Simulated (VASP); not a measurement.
# KNa3H4 (Pm-3m) in VASP: notebook

The runs below take KNa3H4 through single point, relaxation of cell and atoms, with PBEsol.

Program: VASP 6.6.1. These are calculated values, not measurements. Logs are shortened: lines on timing, memory, paths and dates and some standing lists are left out, and cuts for length are marked.

## Step 1: The cell of the first run

The structure is cubic, space group Pm-3m (No. 221). The conventional cell has a = 5.055 Å, b = 5.055 Å, c = 5.055 Å, α = 90.00°, β = 90.00°, γ = 90.00°. K (site symmetry m-3m) has 6 H at 2.53 Å within 3.3 Å. Na (site symmetry 4/mmm) has 6 H at 2.53 Å within 3.3 Å. H (site symmetry m-3m) has 6 Na at 2.53 Å within 3.3 Å. H (site symmetry 4/mmm) has 2 K at 2.53 Å and 4 Na at 2.53 Å within 3.3 Å.

## Step 2: Single point, PBEsol

INCAR

```
SYSTEM = KNa3H4
PREC = Accurate
ENCUT = 520
EDIFF = 1E-6
ISMEAR = 1
SIGMA = 0.02
LREAL = .FALSE.
LASPH = .TRUE.
NELM = 80
ALGO = Normal
ISIF = 2
LWAVE = .FALSE.
LCHARG = .FALSE.
GGA = PS
NBANDS = 27
```

KPOINTS

```
Automatic mesh
0
G
  4 4 4
  0 0 0
```

POSCAR

```
KNa3H4
1.0
    5.0553280745      0.0000000000      0.0000000000
    0.0000000000      5.0553280745      0.0000000000
    0.0000000000      0.0000000000      5.0553280745
K Na H
1 3 4
Direct
    0.5000000000      0.5000000000      0.5000000000
    0.0000000000      0.0000000000      0.5000000000
    0.0000000000      0.5000000000      0.0000000000
    0.5000000000      0.0000000000      0.0000000000
    0.0000000000      0.0000000000      0.0000000000
    0.5000000000      0.5000000000      0.0000000000
    0.5000000000      0.0000000000      0.5000000000
    0.0000000000      0.5000000000      0.5000000000
```

Potentials or basis: VASP PAW PBE potentials, release 64 (K_sv, Na_pv, H).

On the command line:

```bash
> cat potpaw_PBE.64/K_sv/POTCAR potpaw_PBE.64/Na_pv/POTCAR potpaw_PBE.64/H/POTCAR > POTCAR
> mpirun -np 1 vasp_std > vasp.out
```

OUTCAR:

```text
SYSTEM = KNa3H4
   PREC = Accurate
   ENCUT = 520
   EDIFF = 1E-6
   ISMEAR = 1
   LREAL = .FALSE.
   LASPH = .TRUE.
   NELM = 80
   ISIF = 2
   GGA = PS

 ion  position               nearest neighbor table
   1  0.500  0.500  0.500-
   2  0.000  0.000  0.500-
   3  0.000  0.500  0.000-
   4  0.500  0.000  0.000-
   5  0.000  0.000  0.000-
   6  0.500  0.500  0.000-
   7  0.500  0.000  0.500-
   8  0.000  0.500  0.500-

  LATTYP: Found a simple cubic cell.
 ALAT       =     5.0553280745

  Lattice vectors:

 A1 = (   5.0553280745,   0.0000000000,   0.0000000000)
 A2 = (   0.0000000000,   5.0553280745,   0.0000000000)
 A3 = (   0.0000000000,   0.0000000000,   5.0553280745)

Analysis of symmetry for initial positions (statically):
=====================================================================
 Subroutine PRICEL returns:
 Original cell was already a primitive cell.

 Routine SETGRP: Setting up the symmetry group for a
 simple cubic supercell.

 Subroutine GETGRP returns: Found 48 space group operations
 (whereof 48 operations were pure point group operations)
 out of a pool of 48 trial point group operations.

The static configuration has the point symmetry O_h .

Analysis of symmetry for dynamics (positions and initial velocities):
=====================================================================
 Subroutine PRICEL returns:
 Original cell was already a primitive cell.

 Routine SETGRP: Setting up the symmetry group for a
 simple cubic supercell.

 Subroutine GETGRP returns: Found 48 space group operations
 (whereof 48 operations were pure point group operations)
 out of a pool of 48 trial point group operations.

The dynamic configuration has the point symmetry O_h .

 Subroutine INISYM returns: Found 48 space group operations
 (whereof 48 operations are pure point group operations),
 and found     1 'primitive' translations

----------------------------------------------------------------------------------------

                                     Primitive cell

  volume of cell :     129.1957

  direct lattice vectors                    reciprocal lattice vectors
     5.055328075  0.000000000  0.000000000     0.197811099  0.000000000  0.000000000
     0.000000000  5.055328075  0.000000000     0.000000000  0.197811099  0.000000000
     0.000000000  0.000000000  5.055328075     0.000000000  0.000000000  0.197811099

  length of vectors
     5.055328075  5.055328075  5.055328075     0.197811099  0.197811099  0.197811099

  position of ions in fractional coordinates (direct lattice)
     0.500000000  0.500000000  0.500000000
     0.000000000  0.000000000  0.500000000
     0.000000000  0.500000000  0.000000000
     0.500000000  0.000000000  0.000000000
     0.000000000  0.000000000  0.000000000
     0.500000000  0.500000000  0.000000000
     0.500000000  0.000000000  0.500000000
     0.000000000  0.500000000  0.500000000

  ion indices of the primitive-cell ions
   primitive index   ion index
                 1           1
                 2           2
                 3           3
                 4           4
                 5           5
                 6           6
                 7           7
                 8           8

----------------------------------------------------------------------------------------

 KPOINTS: Automatic mesh

Automatic generation of k-mesh.
 Grid dimensions read from file:
 generate k-points for:    4    4    4

 Generating k-lattice:

  Cartesian coordinates                     Fractional coordinates (reciprocal lattice)
     0.049452775  0.000000000  0.000000000     0.250000000  0.000000000  0.000000000
     0.000000000  0.049452775  0.000000000     0.000000000  0.250000000  0.000000000
     0.000000000  0.000000000  0.049452775     0.000000000  0.000000000  0.250000000

  Length of vectors
     0.049452775  0.049452775  0.049452775

  Shift w.r.t. Gamma in fractional coordinates (k-lattice)
     0.000000000  0.000000000  0.000000000

 Subroutine IBZKPT returns following result:
 ===========================================

 Found     10 irreducible k-points:

 Following reciprocal coordinates:
            Coordinates               Weight
  0.000000  0.000000  0.000000      1.000000
  0.250000  0.000000  0.000000      6.000000
  0.500000  0.000000  0.000000      3.000000
  0.250000  0.250000  0.000000     12.000000
  0.500000  0.250000  0.000000     12.000000
  0.500000  0.500000  0.000000      3.000000
  0.250000  0.250000  0.250000      8.000000
  0.500000  0.250000  0.250000     12.000000
  0.500000  0.500000  0.250000      6.000000
  0.500000  0.500000  0.500000      1.000000
   k-points           NKPTS =     10   k-points in BZ     NKDIM =     10   number of bands    NBANDS=     27
   number of dos      NEDOS =    301   number of ions     NIONS =      8
   total plane-waves  NPLWV =  64000
   dimension x,y,z NGX =    40 NGY =   40 NGZ =   40
   dimension x,y,z NGXF=    80 NGYF=   80 NGZF=   80
   ions per type =               1   3   4
   NGX,Y,Z   is equivalent  to a cutoff of  13.15, 13.15, 13.15 a.u.
   NGXF,Y,Z  is equivalent  to a cutoff of  26.31, 26.31, 26.31 a.u.
 SYSTEM =  KNa3H4
   PREC   = accura    normal or accurate (medium, high low for compatibility)
   ISTART =      0    job   : 0-new  1-cont  2-samecut
   ICHARG =      2    charge: 1-file 2-atom 10-const
   ISPIN  =      1    spin polarized calculation?
   LNONCOLLINEAR =      F non collinear calculations
   LSORBIT =      F    spin-orbit coupling
   LASPH  =      T    aspherical Exc in radial PAW
   ENCUT  =  520.0 eV  38.22 Ry    6.18 a.u.   9.40  9.40  9.40*2*pi/ulx,y,z
   NELM   =     80;   NELMIN=  2; NELMDL= -5     # of ELM steps
   EDIFF  = 0.1E-05   stopping-criterion for ELM
   LREAL  =      F    real-space projection
   EDIFFG = 0.1E-04   stopping-criterion for IOM
   NSW    =      0    number of steps for IOM
   IBRION =     -1    ionic relax: 0-MD 1-quasi-New 2-CG
   NFREE  =      0    steps in history (QN), initial steepest desc. (CG)
   ISIF   =      2    stress and relaxation
   ISYM   =      2    0-nonsym 1-usesym 2-fastsym
   POTIM  = 0.5000    time-step for ionic-motion
   TEBEG  =    0.0;   TEEND  =   0.0 temperature during run
   PSTRESS=    0.0 pullay stress
   NELECT =      34.0000    total number of electrons
   NUPDOWN=      -1.0000    fix difference up-down
   EMIN   =  10.00;   EMAX   =-10.00  energy-range for DOS
   EFERMI =   0.00;   METHOD = LEGACY
   ISMEAR =     1;   SIGMA  =   0.02  broadening in eV -4-tet -1-fermi 0-gaus
   EFERMI_NEDOS =   21; number of points for ismear=-14 and -15
   IALGO  =     38    algorithm
   IMIX   =      4    mixing-type and parameters
     AMIX     =   0.40;   BMIX     =  1.00
     AMIX_MAG =   1.60;   BMIX_MAG =  1.00
  volume/ion in A,a.u.               =      16.15       108.98
  Fermi-wavevector in a.u.,A,eV,Ry     =   1.049104  1.982519 14.974828  1.100619
  Thomas-Fermi vector in A             =   2.184053
   LORBIT       =      0    0 simple, 1 ext, 2 COOP (PROOUT), +10 PAW based schemes
   GGA     = PS    functional components
   LHFCALC =     F    Hartree Fock is set to
   AEXX    =    0.0000 exact exchange contribution
   IVDW    =     0    specifies the selected vdW correction
   LEPSILON=     F    determine dielectric tensor
   LRPA    =     F    only Hartree local field effects (RPA)
 non-spin polarized calculation
 Methfessel and Paxton  Order N= 1 SIGMA  =   0.02
  energy-cutoff  :      520.00
  volume of cell :      129.20
 maximum number of plane-waves:      3514
 NGX is ok and might be reduce to    40
   NGX = 19   NGY = 19   NGZ = 19

 number of electron      33.9999950 magnetization

 Free energy of the ion-electron system (eV)
  ---------------------------------------------------
  ext. energy  EPLUGINS =         0.00000000
  ---------------------------------------------------
  free energy    TOTEN  =       -19.72018029 eV

  energy without entropy =      -19.72023465  energy(sigma->0) =      -19.72019841

 E-fermi :  -1.0773     XC(G=0):  -7.7477

 val. band max:       -1.0941409615   @ k =   0.5000   0.0000   0.0000
 cond. band min:       1.6737804322   @ k =   0.5000   0.5000   0.5000
 fundamental gap:      2.7679213937
 Fermi energy:        -1.0773033171

 k-point     1 :       0.0000    0.0000    0.0000
  band No.  band energies     occupation
      1     -29.3380      2.00000
      2     -23.6482      2.00000
      3     -23.6482      2.00000
      4     -23.6482      2.00000
      5     -23.6242      2.00000
      6     -23.6242      2.00000
[... 19 lines left out ...]
     26       8.2206      0.00000
     27       8.2206      0.00000

 k-point     2 :       0.2500    0.0000    0.0000
  band No.  band energies     occupation
      1     -29.3376      2.00000
      2     -23.6450      2.00000
      3     -23.6450      2.00000
      4     -23.6431      2.00000
      5     -23.6252      2.00000
      6     -23.6252      2.00000
[... 19 lines left out ...]
     26       7.7753      0.00000
     27       8.8053      0.00000

 k-point     3 :       0.5000    0.0000    0.0000
  band No.  band energies     occupation
      1     -29.3371      2.00000
      2     -23.6408      2.00000
      3     -23.6408      2.00000
      4     -23.6314      2.00000
      5     -23.6284      2.00000
      6     -23.6274      2.00000
[... 19 lines left out ...]
     26       6.7253      0.00000
     27       8.3240      0.00000

 k-point     4 :       0.2500    0.2500    0.0000
  band No.  band energies     occupation
      1     -29.3371      2.00000
      2     -23.6472      2.00000
      3     -23.6417      2.00000
      4     -23.6361      2.00000
      5     -23.6323      2.00000
      6     -23.6257      2.00000
[... 19 lines left out ...]
     26       7.6656      0.00000
     27       8.1411      0.00000

 k-point     5 :       0.5000    0.2500    0.0000
  band No.  band energies     occupation
      1     -29.3366      2.00000
      2     -23.6436      2.00000
      3     -23.6405      2.00000
      4     -23.6368      2.00000
      5     -23.6285      2.00000
      6     -23.6282      2.00000
[... 19 lines left out ...]
     26       7.4132      0.00000
     27       7.5781      0.00000

 k-point     6 :       0.5000    0.5000    0.0000
  band No.  band energies     occupation
      1     -29.3361      2.00000
      2     -23.6459      2.00000
      3     -23.6456      2.00000
      4     -23.6286      2.00000
      5     -23.6286      2.00000
      6     -23.6273      2.00000
[... 19 lines left out ...]
     26       7.2726      0.00000
     27      10.3238      0.00000

 k-point     7 :       0.2500    0.2500    0.2500
  band No.  band energies     occupation
      1     -29.3366      2.00000
      2     -23.6518      2.00000
      3     -23.6381      2.00000
      4     -23.6381      2.00000
      5     -23.6314      2.00000
      6     -23.6260      2.00000
[... 19 lines left out ...]
     26       8.2563      0.00000
     27       8.5383      0.00000

 k-point     8 :       0.5000    0.2500    0.2500
  band No.  band energies     occupation
      1     -29.3361      2.00000
      2     -23.6522      2.00000
      3     -23.6412      2.00000
      4     -23.6399      2.00000
      5     -23.6357      2.00000
      6     -23.6258      2.00000
[... 19 lines left out ...]
     26       7.6841      0.00000
     27       8.3479      0.00000

 k-point     9 :       0.5000    0.5000    0.2500
  band No.  band energies     occupation
      1     -29.3355      2.00000
      2     -23.6564      2.00000
      3     -23.6459      2.00000
      4     -23.6407      2.00000
      5     -23.6407      2.00000
      6     -23.6171      2.00000
[... 19 lines left out ...]
     26       7.2102      0.00000
     27       9.6632      0.00000

 k-point    10 :       0.5000    0.5000    0.5000
  band No.  band energies     occupation
      1     -29.3349      2.00000
      2     -23.6632      2.00000
      3     -23.6462      2.00000
      4     -23.6462      2.00000
      5     -23.6462      2.00000
      6     -23.6108      2.00000
[... 19 lines left out ...]
     26       8.6828      0.00000
     27       8.6828      0.00000

------------------------ aborting loop because EDIFF is reached ----------------------------------------

  FORCE on cell =-STRESS in cart. coord.  units (eV):
  Direction    XX          YY          ZZ          XY          YZ          ZX
  --------------------------------------------------------------------------------------
  -------------------------------------------------------------------------------------
  Total        0.0087705      0.0087705      0.0087705      0.0000000      0.0000000     -0.0000000
  in kB        0.1087640      0.1087640      0.1087640      0.0000000      0.0000000     -0.0000000
  external PRESSURE =       0.1087640 kB  Pullay stress =       0.0000000 kB

 VOLUME and BASIS-vectors are now :
 -----------------------------------------------------------------------------
  energy-cutoff  :      520.00
  volume of cell :      129.20
      direct lattice vectors                 reciprocal lattice vectors
     5.055328075  0.000000000  0.000000000     0.197811099  0.000000000  0.000000000
     0.000000000  5.055328075  0.000000000     0.000000000  0.197811099  0.000000000
     0.000000000  0.000000000  5.055328075     0.000000000  0.000000000  0.197811099

 POSITION                                       TOTAL-FORCE (eV/Angst)
 -----------------------------------------------------------------------------------
      2.52766      2.52766      2.52766         0.000000      0.000000      0.000000
      0.00000      0.00000      2.52766         0.000000      0.000000      0.000000
      0.00000      2.52766      0.00000         0.000000      0.000000      0.000000
      2.52766      0.00000      0.00000         0.000000      0.000000      0.000000
      0.00000      0.00000      0.00000         0.000000      0.000000      0.000000
      2.52766      2.52766      0.00000         0.000000      0.000000      0.000000
      2.52766      0.00000      2.52766         0.000000      0.000000      0.000000
      0.00000      2.52766      2.52766         0.000000      0.000000      0.000000
 -----------------------------------------------------------------------------------
    total drift:                               -0.000000      0.000000     -0.000000

  FREE ENERGIE OF THE ION-ELECTRON SYSTEM (eV)
  ---------------------------------------------------
  free  energy   TOTEN  =       -19.7201802934 eV

  energy  without entropy=      -19.7202346487  energy(sigma->0) =      -19.72019841
```

It took 16 s on 1 thread of Intel Xeon 6975P-C (Granite Rapids), shared host; peak memory 0.25 GiB.

Results:

* Free energy: -19.7202 eV
* Pressure: 0.0 GPa
* Band gap on the k mesh: 2.77 eV, indirect (least direct gap 3.31 eV)

Levels at points of the mesh, in eV from the valence-band top:
| k point | band 14 | band 15 | band 16 | band 17 | band 18 | band 19 | band 20 | band 21 |
| --- | --- | --- | --- | --- | --- | --- | --- | --- |
| (0.00, 0.00, 0.00) | -3.35 | -0.64 | -0.64 | -0.26 | 4.44 | 4.44 | 4.44 | 7.34 |
| (0.50, 0.00, 0.00) | -2.14 | -2.05 | -0.49 | 0.00 | 4.73 | 4.73 | 6.14 | 6.14 |
| (0.50, 0.50, 0.00) | -1.44 | -1.18 | -0.85 | -0.85 | 4.47 | 4.96 | 4.96 | 5.66 |
| (0.50, 0.50, 0.50) | -1.13 | -0.55 | -0.55 | -0.55 | 2.77 | 2.77 | 2.77 | 4.91 |

Caveat: the PAW data sets were made with another functional, which shifts forces and pressure a little. A k mesh can miss the band edges.

## Step 3: Relaxation of cell and atoms, PBEsol

This run uses another cell than the first one, of 16.76 Å³/atom, 1.038 times its volume.

INCAR

```
ALGO = Normal
EDIFF = 1E-6
EDIFFG = -0.01
ENCUT = 600
GGA = PS
IBRION = 2
ISIF = 3
ISMEAR = 1
LASPH = True
LCHARG = False
LREAL = False
LWAVE = False
NELM = 100
NSW = 60
PREC = Accurate
SIGMA = 0.02
```

KPOINTS

```
k-points
0
Gamma
  4 4 4
```

POSCAR: that of step 2 with these lines changed.

```diff
@@ -2,5 +2,5 @@
 1.0
-    5.0553280745      0.0000000000      0.0000000000
-    0.0000000000      5.0553280745      0.0000000000
-    0.0000000000      0.0000000000      5.0553280745
+    5.1186410000      0.0000000000      0.0000000000
+    0.0000000000      5.1186410000      0.0000000000
+    0.0000000000      0.0000000000      5.1186410000
 K Na H
```

Potentials or basis: VASP PAW PBE potentials, release 64 (K_sv, Na_pv, H).

On the command line:

```bash
> cat potpaw_PBE.64/K_sv/POTCAR potpaw_PBE.64/Na_pv/POTCAR potpaw_PBE.64/H/POTCAR > POTCAR
> mpirun -np 1 vasp_std > vasp.out
```

Run time: 44 s. Hardware: 1 thread of Intel Xeon 6975P-C (Granite Rapids), shared host; peak memory 0.28 GiB.

Results (log left out):

```
Free energy                            : -19.7220 eV
Relaxed volume                         : 16.20 Å³/atom
Relaxed cell                           : a = 5.061 Å, b = 5.061 Å, c = 5.061 Å, α = 90.00°, β = 90.00°, γ = 90.00°
Space group after relaxing (to 0.05 Å) : Pm-3m (No. 221)
Energy gained by relaxing              : 1.3 meV/atom
Ionic steps                            : 4
Pressure after relaxing                : 0.0 GPa
Band gap on the k mesh                 : 2.77 eV, indirect (least direct gap 3.31 eV)
```

Step by step:
| step | energy change (eV) | largest force (eV/Å) | pressure (GPa) | volume (Å³) |
| --- | --- | --- | --- | --- |
| 1 | 0.0000 | 0.0000 | -0.68 | 134.11 |
| 2 | -0.0051 | 0.0000 | -0.44 | 132.73 |
| 3 | -0.0079 | 0.0000 | -0.30 | 131.69 |
| 4 | -0.0102 | 0.0000 | -0.01 | 129.62 |

Final structure:
```xyz
8
Lattice="5.0609 0.0000 0.0000 0.0000 5.0609 0.0000 0.0000 0.0000 5.0609" Properties=species:S:1:pos:R:3 pbc="T T T"
K     2.5304    2.5304    2.5304
Na    0.0000    0.0000    2.5304
Na    0.0000    2.5304    0.0000
Na    2.5304    0.0000    0.0000
H     0.0000    0.0000    0.0000
H     2.5304    2.5304    0.0000
H     2.5304    0.0000    2.5304
H     0.0000    2.5304    2.5304
```

Levels at points of the mesh, in eV from the valence-band top:
| k point | band 15 | band 16 | band 17 | band 18 | band 19 | band 20 |
| --- | --- | --- | --- | --- | --- | --- |
| (0.00, 0.00, 0.00) | -0.64 | -0.64 | -0.26 | 4.43 | 4.43 | 4.43 |
| (0.50, 0.00, 0.00) | -2.05 | -0.49 | 0.00 | 4.73 | 4.73 | 6.13 |
| (0.50, 0.50, 0.00) | -1.18 | -0.85 | -0.85 | 4.46 | 4.96 | 4.96 |
| (0.50, 0.50, 0.50) | -0.55 | -0.55 | -0.55 | 2.77 | 2.77 | 2.77 |

Caveat: the PAW data sets were made with another functional, which shifts forces and pressure a little. A k mesh can miss the band edges.
